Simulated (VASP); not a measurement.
# BaMg2As2 (P-3m1) in VASP: a series of runs, part 2 of 2

VASP 6.6.1. The steps go on from the part before.

### 3 Single point, r2SCAN

The input, POSCAR:

```
BaMg2As2
1.0
    4.5110830347      0.0000000000      0.0000000000
   -2.2555415173      3.9067125066      0.0000000000
    0.0000000000      0.0000000000      7.7657747386
Ba Mg As
1 2 2
Direct
    0.0000000000      0.0000000000      0.0000000000
    0.6666666667      0.3333333333      0.3769669036
    0.3333333333      0.6666666667      0.6230330964
    0.6666666667      0.3333333333      0.7279577918
    0.3333333333      0.6666666667      0.2720422082
```

The input, INCAR.step1:

```
SYSTEM = BaMg2As2
ALGO     = Normal         ! electronic algorithm
EDIFF    = 1E-5           ! SCF threshold, eV
ENCUT    = 750            ! plane-wave cutoff, eV
GGA      = PE             ! functional
GGA_COMPAT= .FALSE.      
ISMEAR   = 0              ! smearing method
LASPH    = .TRUE.         ! aspherical terms in the spheres
LCHARG   = .FALSE.        ! write CHGCAR
LREAL    = .FALSE.        ! projectors in reciprocal space
LWAVE    = .TRUE.         ! write WAVECAR
NBANDS   = 38             ! bands
NELM     = 120            ! most SCF steps
PREC     = Accurate       ! precision mode
SIGMA    = 0.02           ! smearing width, eV
```

The input, INCAR.step2:

```
SYSTEM = BaMg2As2
ALGO     = Normal         ! electronic algorithm
EDIFF    = 1E-6           ! SCF threshold, eV
ENCUT    = 750            ! plane-wave cutoff, eV
GGA_COMPAT= .FALSE.      
ISIF     = 2              ! what is computed and relaxed
ISMEAR   = 0              ! smearing method
ISTART   = 1            
LASPH    = .TRUE.         ! aspherical terms in the spheres
LCHARG   = .TRUE.         ! write CHGCAR
LELF     = .TRUE.         ! ELF
LMIXTAU  = .TRUE.       
LREAL    = .FALSE.        ! projectors in reciprocal space
LVHAR    = .TRUE.       
LWAVE    = .FALSE.        ! write WAVECAR
METAGGA  = R2SCAN         ! meta-GGA
NBANDS   = 38             ! bands
NELM     = 120            ! most SCF steps
PREC     = Accurate       ! precision mode
SIGMA    = 0.02           ! smearing width, eV
```

The input, KPOINTS:

```
k-points
0
G
  9 9 4
  0 0 0
```

Potentials or basis: VASP PAW PBE potentials, release 64 (Ba_sv, Mg_sv, As_d).

Command:

```bash
> cat potpaw_PBE.64/Ba_sv/POTCAR potpaw_PBE.64/Mg_sv/POTCAR potpaw_PBE.64/As_d/POTCAR > POTCAR
> cp INCAR.step1 INCAR
> mpirun -np 1 vasp_std > vasp.out
> cp INCAR.step2 INCAR
> mpirun -np 1 vasp_std > vasp.out
```

OUTCAR:

```text
SYSTEM = BaMg2As2
   EDIFF = 1E-6
   ENCUT = 750
   ISIF = 2
   ISMEAR = 0
   ISTART = 1
   LASPH = .TRUE.
   LREAL = .FALSE.
   METAGGA = R2SCAN
   NELM = 120
   PREC = Accurate

 ion  position               nearest neighbor table
   1  0.000  0.000  0.000-   4 3.35   5 3.35   5 3.35   4 3.35   4 3.35   5 3.35
   2  0.667  0.333  0.377-
   3  0.333  0.667  0.623-
   4  0.667  0.333  0.728-   1 3.35   1 3.35   1 3.35
   5  0.333  0.667  0.272-   1 3.35   1 3.35   1 3.35

  LATTYP: Found a hexagonal cell.
 ALAT       =     4.5110830347
 C/A-ratio  =     1.7214878731

  Lattice vectors:

 A1 = (   4.5110830347,   0.0000000000,   0.0000000000)
 A2 = (  -2.2555415173,   3.9067125066,   0.0000000000)
 A3 = (   0.0000000000,   0.0000000000,   7.7657747386)

Analysis of symmetry for initial positions (statically):
=====================================================================
 Subroutine PRICEL returns:
 Original cell was already a primitive cell.

 Routine SETGRP: Setting up the symmetry group for a
 hexagonal supercell.

 Subroutine GETGRP returns: Found 12 space group operations
 (whereof 12 operations were pure point group operations)
 out of a pool of 24 trial point group operations.

The static configuration has the point symmetry D_3d.

Analysis of symmetry for dynamics (positions and initial velocities):
=====================================================================
 Subroutine PRICEL returns:
 Original cell was already a primitive cell.

 Routine SETGRP: Setting up the symmetry group for a
 hexagonal supercell.

 Subroutine GETGRP returns: Found 12 space group operations
 (whereof 12 operations were pure point group operations)
 out of a pool of 24 trial point group operations.

The dynamic configuration has the point symmetry D_3d.

 Subroutine INISYM returns: Found 12 space group operations
 (whereof 12 operations are pure point group operations),
 and found     1 'primitive' translations

----------------------------------------------------------------------------------------

                                     Primitive cell

  volume of cell :     136.8602

  direct lattice vectors                    reciprocal lattice vectors
     4.511083035  0.000000000  0.000000000     0.221676257  0.127984846  0.000000000
    -2.255541517  3.906712507  0.000000000     0.000000000  0.255969693  0.000000000
     0.000000000  0.000000000  7.765774739     0.000000000  0.000000000  0.128770153

  length of vectors
     4.511083035  4.511083035  7.765774739     0.255969693  0.255969693  0.128770153

  position of ions in fractional coordinates (direct lattice)
     0.000000000  0.000000000  0.000000000
     0.666666667  0.333333333  0.376966904
     0.333333333  0.666666667  0.623033096
     0.666666667  0.333333333  0.727957792
     0.333333333  0.666666667  0.272042208

  ion indices of the primitive-cell ions
   primitive index   ion index
                 1           1
                 2           2
                 3           3
                 4           4
                 5           5

----------------------------------------------------------------------------------------

 KPOINTS: k-points

[... 22 lines left out ...]
 Following reciprocal coordinates:
            Coordinates               Weight
  0.000000  0.000000  0.000000      1.000000
  0.111111  0.000000  0.000000      6.000000
  0.222222  0.000000  0.000000      6.000000
  0.333333  0.000000  0.000000      6.000000
  0.444444  0.000000  0.000000      6.000000
  0.111111  0.111111  0.000000      6.000000
[... 16 lines left out ...]
  0.222222  0.111111  0.250000     12.000000
 -0.111111  0.333333  0.250000     12.000000
 [... further k-points ...]
   k-points           NKPTS =     43   k-points in BZ     NKDIM =     43   number of bands    NBANDS=     38
   number of dos      NEDOS =    301   number of ions     NIONS =      5
   total plane-waves  NPLWV = 112000
   dimension x,y,z NGX =    40 NGY =   40 NGZ =   70
   dimension x,y,z NGXF=    80 NGYF=   80 NGZF=  140
   ions per type =               1   2   2
   NGX,Y,Z   is equivalent  to a cutoff of  14.74, 14.74, 14.99 a.u.
   NGXF,Y,Z  is equivalent  to a cutoff of  29.48, 29.48, 29.97 a.u.
 SYSTEM =  BaMg2As2
   PREC   = accura    normal or accurate (medium, high low for compatibility)
   ISTART =      1    job   : 0-new  1-cont  2-samecut
   ICHARG =      0    charge: 1-file 2-atom 10-const
   ISPIN  =      1    spin polarized calculation?
   LNONCOLLINEAR =      F non collinear calculations
   LSORBIT =      F    spin-orbit coupling
   LASPH  =      T    aspherical Exc in radial PAW
   ENCUT  =  750.0 eV  55.12 Ry    7.42 a.u.  10.07 10.07 17.34*2*pi/ulx,y,z
   NELM   =    120;   NELMIN=  2; NELMDL=  0     # of ELM steps
   EDIFF  = 0.1E-05   stopping-criterion for ELM
   LREAL  =      F    real-space projection
   EDIFFG = 0.1E-04   stopping-criterion for IOM
   NSW    =      0    number of steps for IOM
   IBRION =     -1    ionic relax: 0-MD 1-quasi-New 2-CG
   NFREE  =      0    steps in history (QN), initial steepest desc. (CG)
   ISIF   =      2    stress and relaxation
   ISYM   =      2    0-nonsym 1-usesym 2-fastsym
   POTIM  = 0.5000    time-step for ionic-motion
   TEBEG  =    0.0;   TEEND  =   0.0 temperature during run
   PSTRESS=    0.0 pullay stress
   NELECT =      60.0000    total number of electrons
   NUPDOWN=      -1.0000    fix difference up-down
   EMIN   =  10.00;   EMAX   =-10.00  energy-range for DOS
   EFERMI =   0.00;   METHOD = LEGACY
   ISMEAR =     0;   SIGMA  =   0.02  broadening in eV -4-tet -1-fermi 0-gaus
   EFERMI_NEDOS =   21; number of points for ismear=-14 and -15
   IALGO  =     38    algorithm
   IMIX   =      4    mixing-type and parameters
     AMIX     =   0.40;   BMIX     =  1.00
     AMIX_MAG =   1.60;   BMIX_MAG =  1.00
  volume/ion in A,a.u.               =      27.37       184.72
  Fermi-wavevector in a.u.,A,eV,Ry     =   1.243654  2.350165 21.043794  1.546675
  Thomas-Fermi vector in A             =   2.377955
   LORBIT       =      0    0 simple, 1 ext, 2 COOP (PROOUT), +10 PAW based schemes
   METAGGA = R2SCAN    functional components
   LHFCALC =     F    Hartree Fock is set to
   AEXX    =    0.0000 exact exchange contribution
   IVDW    =     0    specifies the selected vdW correction
   LEPSILON=     F    determine dielectric tensor
   LRPA    =     F    only Hartree local field effects (RPA)
 non-spin polarized calculation
 Gauss-broadening in eV      SIGMA  =   0.02
  energy-cutoff  :      750.00
  volume of cell :      136.86
 maximum number of plane-waves:      6422
   NGX = 21   NGY = 21   NGZ = 35

 number of electron      60.0000001 magnetization

 Free energy of the ion-electron system (eV)
  ---------------------------------------------------
  ext. energy  EPLUGINS =         0.00000000
  ---------------------------------------------------
  free energy    TOTEN  =       -69.98127154 eV

  energy without entropy =      -69.98127154  energy(sigma->0) =      -69.98127154

 E-fermi :   1.6878     XC(G=0):  -9.5657

 val. band max:        1.5890431211   @ k =   0.0000   0.0000   0.0000
 cond. band min:       3.0568864694   @ k =   0.4444   0.0000   0.0000
 fundamental gap:      1.4678433482
 Fermi energy:         1.6878226577

 k-point     1 :       0.0000    0.0000    0.0000
  band No.  band energies     occupation
      1     -76.6621      2.00000
      2     -76.6608      2.00000
      3     -41.7833      2.00000
      4     -41.7770      2.00000
      5     -41.7746      2.00000
      6     -41.7746      2.00000
[... 973 lines left out ...]
     37       7.0162      0.00000
     38       7.7279      0.00000

 [... further k-points ...]

------------------------ aborting loop because EDIFF is reached ----------------------------------------

  FORCE on cell =-STRESS in cart. coord.  units (eV):
  Direction    XX          YY          ZZ          XY          YZ          ZX
  --------------------------------------------------------------------------------------
  -------------------------------------------------------------------------------------
  Total       -0.5371982     -0.5371982     -0.4288080     -0.0000000      0.0000000      0.0000000
  in kB       -6.2888036     -6.2888036     -5.0199159     -0.0000000      0.0000000      0.0000000
  external PRESSURE =      -5.8658410 kB  Pullay stress =       0.0000000 kB

 VOLUME and BASIS-vectors are now :
 -----------------------------------------------------------------------------
  energy-cutoff  :      750.00
  volume of cell :      136.86
      direct lattice vectors                 reciprocal lattice vectors
     4.511083035  0.000000000  0.000000000     0.221676257  0.127984846  0.000000000
    -2.255541517  3.906712507  0.000000000     0.000000000  0.255969693  0.000000000
     0.000000000  0.000000000  7.765774739     0.000000000  0.000000000  0.128770153

 POSITION                                       TOTAL-FORCE (eV/Angst)
 -----------------------------------------------------------------------------------
      0.00000      0.00000      0.00000        -0.000000     -0.000000      0.000000
      2.25554      1.30224      2.92744         0.000000     -0.000000      0.051064
     -0.00000      2.60448      4.83833        -0.000000      0.000000     -0.051064
      2.25554      1.30224      5.65316        -0.000000      0.000000     -0.182250
     -0.00000      2.60448      2.11262        -0.000000     -0.000000      0.182250
 -----------------------------------------------------------------------------------
    total drift:                                0.000000     -0.000000      0.000000

  FREE ENERGIE OF THE ION-ELECTRON SYSTEM (eV)
  ---------------------------------------------------
  free  energy   TOTEN  =       -69.9812715415 eV

  energy  without entropy=      -69.9812715415  energy(sigma->0) =      -69.98127154
```

It took 11 min on 1 thread of Intel Xeon 6975P-C (Granite Rapids), shared host; peak memory 0.62 GiB.

What came out:

| Property | Result |
| --- | --- |
| Free energy | -69.9813 eV |
| Pressure | -0.6 GPa |
| Largest force | 0.182 eV/Å |
| Band gap on the k mesh | 1.47 eV (least direct gap 1.95 eV) |

Forces on the atoms (eV/Å):
```
Ba   0.000  0.000  0.000
Mg   0.000  0.000  0.051
Mg   0.000  0.000 -0.051
As   0.000  0.000 -0.182
As   0.000  0.000  0.182
```

Stress tensor (GPa, compression positive):
```
-0.63  0.00  0.00
 0.00 -0.63  0.00
 0.00  0.00 -0.50
```

Caveat: the PAW data sets were made with another functional, which shifts forces and pressure a little; spin-orbit coupling is left out, which moves the levels of the heavy elements; an odd mesh through Γ misses points on the zone boundary, where band edges can lie.
